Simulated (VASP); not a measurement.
# Cs2TlSiH6 (Fm-3m) in VASP: single point with PBEsol

Aim: the single point of Cs2TlSiH6 with PBEsol.

Program: VASP 6.6.1. These are calculated values, not measurements. Logs are shortened: lines on timing, memory, paths and dates and some standing lists are left out, and cuts for length are marked.

### 1 The cell of the first run

Symmetry: Fm-3m, No. 225, cubic system. Conventional cell: a = 8.979 Å, b = 8.979 Å, c = 8.979 Å, α = 90.00°, β = 90.00°, γ = 90.00°. Within 4.2 Å of Cs (site symmetry -43m) lie 12 H at 3.23 Å and 4 Tl at 3.89 Å and 4 Si at 3.89 Å. Tl (site symmetry m-3m) has 6 H at 2.83 Å within 3.7 Å. Within 2.2 Å of Si (site symmetry m-3m) lie 6 H at 1.66 Å. H (site symmetry 4mm) has 1 Si at 1.66 Å within 2.2 Å.

### 2 Single point, PBEsol

INCAR

```
SYSTEM = Cs2TlSiH6
PREC = Accurate
ENCUT = 520
EDIFF = 1E-6
ISMEAR = -1
SIGMA = 0.1
LREAL = .FALSE.
LASPH = .TRUE.
NELM = 60
ALGO = Normal
ISIF = 2
LWAVE = .FALSE.
LCHARG = .FALSE.
GGA = PS
NBANDS = 32
```

KPOINTS

```
regular mesh
0
G
  5 5 5
  0 0 0
```

POSCAR

```
Cs2TlSiH6
1.0
    0.0000000000      4.4894270000      4.4894270000
    4.4894270000      0.0000000000      4.4894270000
    4.4894270000      4.4894270000      0.0000000000
Cs Tl Si H
2 1 1 6
Direct
    0.2500000000      0.2500000000      0.2500000000
    0.7500000000      0.7500000000      0.7500000000
    0.0000000000      0.0000000000      0.0000000000
    0.5000000000      0.5000000000      0.5000000000
    0.3151910000      0.6848090000      0.6848090000
    0.3151910000      0.6848090000      0.3151910000
    0.6848090000      0.3151910000      0.6848090000
    0.6848090000      0.6848090000      0.3151910000
    0.3151910000      0.3151910000      0.6848090000
    0.6848090000      0.3151910000      0.3151910000
```

Potentials or basis: VASP PAW PBE potentials, release 64 (Cs_sv, Tl_d, Si, H).

Run with:

```bash
$ cat potpaw_PBE.64/Cs_sv/POTCAR potpaw_PBE.64/Tl_d/POTCAR potpaw_PBE.64/Si/POTCAR potpaw_PBE.64/H/POTCAR > POTCAR
$ mpirun -np 1 vasp_std > vasp.out
```

OUTCAR:

```text
SYSTEM = Cs2TlSiH6
   PREC = Accurate
   ENCUT = 520
   EDIFF = 1E-6
   ISMEAR = -1
   LREAL = .FALSE.
   LASPH = .TRUE.
   NELM = 60
   ISIF = 2
   GGA = PS

 ion  position               nearest neighbor table
   1  0.250  0.250  0.250-
   2  0.750  0.750  0.750-
   3  0.000  0.000  0.000-
   4  0.500  0.500  0.500-   5 1.66   6 1.66   7 1.66   8 1.66   9 1.66  10 1.66
   5  0.315  0.685  0.685-   4 1.66
   6  0.315  0.685  0.315-   4 1.66
   7  0.685  0.315  0.685-   4 1.66
   8  0.685  0.685  0.315-   4 1.66
   9  0.315  0.315  0.685-   4 1.66
  10  0.685  0.315  0.315-   4 1.66

  LATTYP: Found a face centered cubic cell.
 ALAT       =     8.9788540000

  Lattice vectors:

 A1 = (   0.0000000000,   4.4894270000,   4.4894270000)
 A2 = (   4.4894270000,   0.0000000000,   4.4894270000)
 A3 = (   4.4894270000,   4.4894270000,   0.0000000000)

Analysis of symmetry for initial positions (statically):
=====================================================================
 Subroutine PRICEL returns:
 Original cell was already a primitive cell.

 Routine SETGRP: Setting up the symmetry group for a
 face centered cubic supercell.

 Subroutine GETGRP returns: Found 48 space group operations
 (whereof 48 operations were pure point group operations)
 out of a pool of 48 trial point group operations.

The static configuration has the point symmetry O_h .

Analysis of symmetry for dynamics (positions and initial velocities):
=====================================================================
 Subroutine PRICEL returns:
 Original cell was already a primitive cell.

 Routine SETGRP: Setting up the symmetry group for a
 face centered cubic supercell.

 Subroutine GETGRP returns: Found 48 space group operations
 (whereof 48 operations were pure point group operations)
 out of a pool of 48 trial point group operations.

The dynamic configuration has the point symmetry O_h .

 Subroutine INISYM returns: Found 48 space group operations
 (whereof 48 operations are pure point group operations),
 and found     1 'primitive' translations

----------------------------------------------------------------------------------------

                                     Primitive cell

  volume of cell :     180.9684

  direct lattice vectors                    reciprocal lattice vectors
     0.000000000  4.489427000  4.489427000    -0.111372788  0.111372788  0.111372788
     4.489427000  0.000000000  4.489427000     0.111372788 -0.111372788  0.111372788
     4.489427000  4.489427000  0.000000000     0.111372788  0.111372788 -0.111372788

  length of vectors
     6.349008551  6.349008551  6.349008551     0.192903327  0.192903327  0.192903327

  position of ions in fractional coordinates (direct lattice)
     0.250000000  0.250000000  0.250000000
     0.750000000  0.750000000  0.750000000
     0.000000000  0.000000000  0.000000000
     0.500000000  0.500000000  0.500000000
     0.315191000  0.684809000  0.684809000
     0.315191000  0.684809000  0.315191000
     0.684809000  0.315191000  0.684809000
     0.684809000  0.684809000  0.315191000
     0.315191000  0.315191000  0.684809000
     0.684809000  0.315191000  0.315191000

  ion indices of the primitive-cell ions
   primitive index   ion index
                 1           1
                 2           2
                 3           3
                 4           4
                 5           5
                 6           6
                 7           7
                 8           8
                 9           9
                10          10

----------------------------------------------------------------------------------------

 KPOINTS: regular mesh

Automatic generation of k-mesh.
 Grid dimensions read from file:
 generate k-points for:    5    5    5

 Generating k-lattice:

  Cartesian coordinates                     Fractional coordinates (reciprocal lattice)
    -0.022274558  0.022274558  0.022274558     0.200000000  0.000000000  0.000000000
     0.022274558 -0.022274558  0.022274558     0.000000000  0.200000000  0.000000000
     0.022274558  0.022274558 -0.022274558     0.000000000  0.000000000  0.200000000

  Length of vectors
     0.038580665  0.038580665  0.038580665

  Shift w.r.t. Gamma in fractional coordinates (k-lattice)
     0.000000000  0.000000000  0.000000000

 Subroutine IBZKPT returns following result:
 ===========================================

 Found     10 irreducible k-points:

 Following reciprocal coordinates:
            Coordinates               Weight
  0.000000  0.000000  0.000000      1.000000
  0.200000  0.000000  0.000000      8.000000
  0.400000  0.000000  0.000000      8.000000
  0.200000  0.200000  0.000000      6.000000
  0.400000  0.200000  0.000000     24.000000
 -0.400000  0.200000  0.000000     24.000000
 -0.200000  0.200000  0.000000     12.000000
  0.400000  0.400000  0.000000      6.000000
 -0.400000  0.400000  0.000000     12.000000
 -0.400000  0.400000  0.200000     24.000000
   k-points           NKPTS =     10   k-points in BZ     NKDIM =     10   number of bands    NBANDS=     32
   number of dos      NEDOS =    301   number of ions     NIONS =     10
   total plane-waves  NPLWV = 110592
   dimension x,y,z NGX =    48 NGY =   48 NGZ =   48
   dimension x,y,z NGXF=    96 NGYF=   96 NGZF=   96
   ions per type =               2   1   1   6
   NGX,Y,Z   is equivalent  to a cutoff of  12.57, 12.57, 12.57 a.u.
   NGXF,Y,Z  is equivalent  to a cutoff of  25.14, 25.14, 25.14 a.u.
 SYSTEM =  Cs2TlSiH6
   PREC   = accura    normal or accurate (medium, high low for compatibility)
   ISTART =      0    job   : 0-new  1-cont  2-samecut
   ICHARG =      2    charge: 1-file 2-atom 10-const
   ISPIN  =      1    spin polarized calculation?
   LNONCOLLINEAR =      F non collinear calculations
   LSORBIT =      F    spin-orbit coupling
   LASPH  =      T    aspherical Exc in radial PAW
   ENCUT  =  520.0 eV  38.22 Ry    6.18 a.u.  11.80 11.80 11.80*2*pi/ulx,y,z
   NELM   =     60;   NELMIN=  2; NELMDL= -5     # of ELM steps
   EDIFF  = 0.1E-05   stopping-criterion for ELM
   LREAL  =      F    real-space projection
   EDIFFG = 0.1E-04   stopping-criterion for IOM
   NSW    =      0    number of steps for IOM
   IBRION =     -1    ionic relax: 0-MD 1-quasi-New 2-CG
   NFREE  =      0    steps in history (QN), initial steepest desc. (CG)
   ISIF   =      2    stress and relaxation
   ISYM   =      2    0-nonsym 1-usesym 2-fastsym
   POTIM  = 0.5000    time-step for ionic-motion
   TEBEG  =    0.0;   TEEND  =   0.0 temperature during run
   PSTRESS=    0.0 pullay stress
   NELECT =      41.0000    total number of electrons
   NUPDOWN=      -1.0000    fix difference up-down
   EMIN   =  10.00;   EMAX   =-10.00  energy-range for DOS
   EFERMI =   0.00;   METHOD = LEGACY
   ISMEAR =    -1;   SIGMA  =   0.10  broadening in eV -4-tet -1-fermi 0-gaus
   EFERMI_NEDOS =   21; number of points for ismear=-14 and -15
   IALGO  =     38    algorithm
   IMIX   =      4    mixing-type and parameters
     AMIX     =   0.40;   BMIX     =  1.00
     AMIX_MAG =   1.60;   BMIX_MAG =  1.00
  volume/ion in A,a.u.               =      18.10       122.12
  Fermi-wavevector in a.u.,A,eV,Ry     =   0.998011  1.885967 13.551748  0.996025
  Thomas-Fermi vector in A             =   2.130205
   LORBIT       =      0    0 simple, 1 ext, 2 COOP (PROOUT), +10 PAW based schemes
   GGA     = PS    functional components
   LHFCALC =     F    Hartree Fock is set to
   AEXX    =    0.0000 exact exchange contribution
   IVDW    =     0    specifies the selected vdW correction
   LEPSILON=     F    determine dielectric tensor
   LRPA    =     F    only Hartree local field effects (RPA)
 non-spin polarized calculation
  energy-cutoff  :      520.00
  volume of cell :      180.97
 maximum number of plane-waves:      4909
   NGX = 23   NGY = 23   NGZ = 23

 number of electron      41.0000002 magnetization

 Free energy of the ion-electron system (eV)
  ---------------------------------------------------
  ext. energy  EPLUGINS =         0.00000000
  ---------------------------------------------------
  free energy    TOTEN  =       -30.80173579 eV

  energy without entropy =      -30.72515588  energy(sigma->0) =      -30.76344584

 E-fermi :   3.3018     XC(G=0):  -8.6430

 val. band max:        3.2942688028   @ k =  -0.2000   0.2000   0.0000
 cond. band min:       3.6209165535   @ k =  -0.4000   0.4000   0.2000
 fundamental gap:      0.3266477507
 Fermi energy:         3.3017732708

 k-point     1 :       0.0000    0.0000    0.0000
  band No.  band energies     occupation
      1     -19.7009      2.00000
      2     -19.6107      2.00000
      3      -8.9479      2.00000
      4      -8.9479      2.00000
      5      -8.9479      2.00000
      6      -8.9024      2.00000
[... 24 lines left out ...]
     31       8.7971      0.00000
     32       8.7971      0.00000

 k-point     2 :       0.2000    0.0000    0.0000
  band No.  band energies     occupation
      1     -19.6916      2.00000
      2     -19.6188      2.00000
      3      -8.9450      2.00000
      4      -8.9450      2.00000
      5      -8.9380      2.00000
      6      -8.9034      2.00000
[... 24 lines left out ...]
     31       8.3874      0.00000
     32       8.8419      0.00000
[... 243 lines left out ...]
     31       8.6654      0.00000
     32       8.9340      0.00000

 k-point    10 :      -0.4000    0.4000    0.2000
  band No.  band energies     occupation
      1     -19.6609      2.00000
      2     -19.6462      2.00000
      3      -8.9336      2.00000
      4      -8.9312      2.00000
      5      -8.9233      2.00000
      6      -8.9190      2.00000
[... 24 lines left out ...]
     31       7.9746      0.00000
     32       8.2780      0.00000

------------------------ aborting loop because EDIFF is reached ----------------------------------------

  FORCE on cell =-STRESS in cart. coord.  units (eV):
  Direction    XX          YY          ZZ          XY          YZ          ZX
  --------------------------------------------------------------------------------------
  -------------------------------------------------------------------------------------
  Total       -1.7251068     -1.7251068     -1.7251068     -0.0000000     -0.0000000      0.0000000
  in kB      -15.2729814    -15.2729814    -15.2729814     -0.0000000     -0.0000000      0.0000000
  external PRESSURE =     -15.2729814 kB  Pullay stress =       0.0000000 kB

 VOLUME and BASIS-vectors are now :
 -----------------------------------------------------------------------------
  energy-cutoff  :      520.00
  volume of cell :      180.97
      direct lattice vectors                 reciprocal lattice vectors
     0.000000000  4.489427000  4.489427000    -0.111372788  0.111372788  0.111372788
     4.489427000  0.000000000  4.489427000     0.111372788 -0.111372788  0.111372788
     4.489427000  4.489427000  0.000000000     0.111372788  0.111372788 -0.111372788

 POSITION                                       TOTAL-FORCE (eV/Angst)
 -----------------------------------------------------------------------------------
      2.24471      2.24471      2.24471         0.000000     -0.000000      0.000000
      6.73414      6.73414      6.73414         0.000000     -0.000000     -0.000000
      0.00000      0.00000      0.00000         0.000000     -0.000000      0.000000
      4.48943      4.48943      4.48943         0.000000     -0.000000      0.000000
      6.14880      4.48943      4.48943         0.049196     -0.000000      0.000000
      4.48943      2.83005      4.48943         0.000000     -0.049196      0.000000
      4.48943      6.14880      4.48943         0.000000      0.049196      0.000000
      4.48943      4.48943      6.14880         0.000000     -0.000000      0.049196
      4.48943      4.48943      2.83005         0.000000     -0.000000     -0.049196
      2.83005      4.48943      4.48943        -0.049196     -0.000000      0.000000
 -----------------------------------------------------------------------------------
    total drift:                                0.000000     -0.000000     -0.000000

  FREE ENERGIE OF THE ION-ELECTRON SYSTEM (eV)
  ---------------------------------------------------
  free  energy   TOTEN  =       -30.8017357891 eV

  energy  without entropy=      -30.7251558839  energy(sigma->0) =      -30.76344584
```

Run time: 66 s. Hardware: 1 thread of Intel Xeon Platinum 8375C at 2.90GHz (Ice Lake), shared host; peak memory 0.35 GiB.

Results:

```
Free energy            : -30.8017 eV
Pressure               : -1.5 GPa
Largest force          : 0.049 eV/Å
Band gap on the k mesh : zero (an odd number of electrons rules out a gap without spin polarisation)
```

Forces in eV/Å, atoms in the order of the input:
```
Cs   0.000  0.000  0.000
Cs   0.000  0.000  0.000
Tl   0.000  0.000  0.000
Si   0.000  0.000  0.000
H    0.049  0.000  0.000
H    0.000 -0.049  0.000
H    0.000  0.049  0.000
H    0.000  0.000  0.049
H    0.000  0.000 -0.049
H   -0.049  0.000  0.000
```

Caveat: the PAW data sets were made with another functional, which shifts forces and pressure a little; spin-orbit coupling is left out, which moves the levels of the heavy elements.

The gap in the log of VASP goes by the Fermi energy; the results here count the filled bands.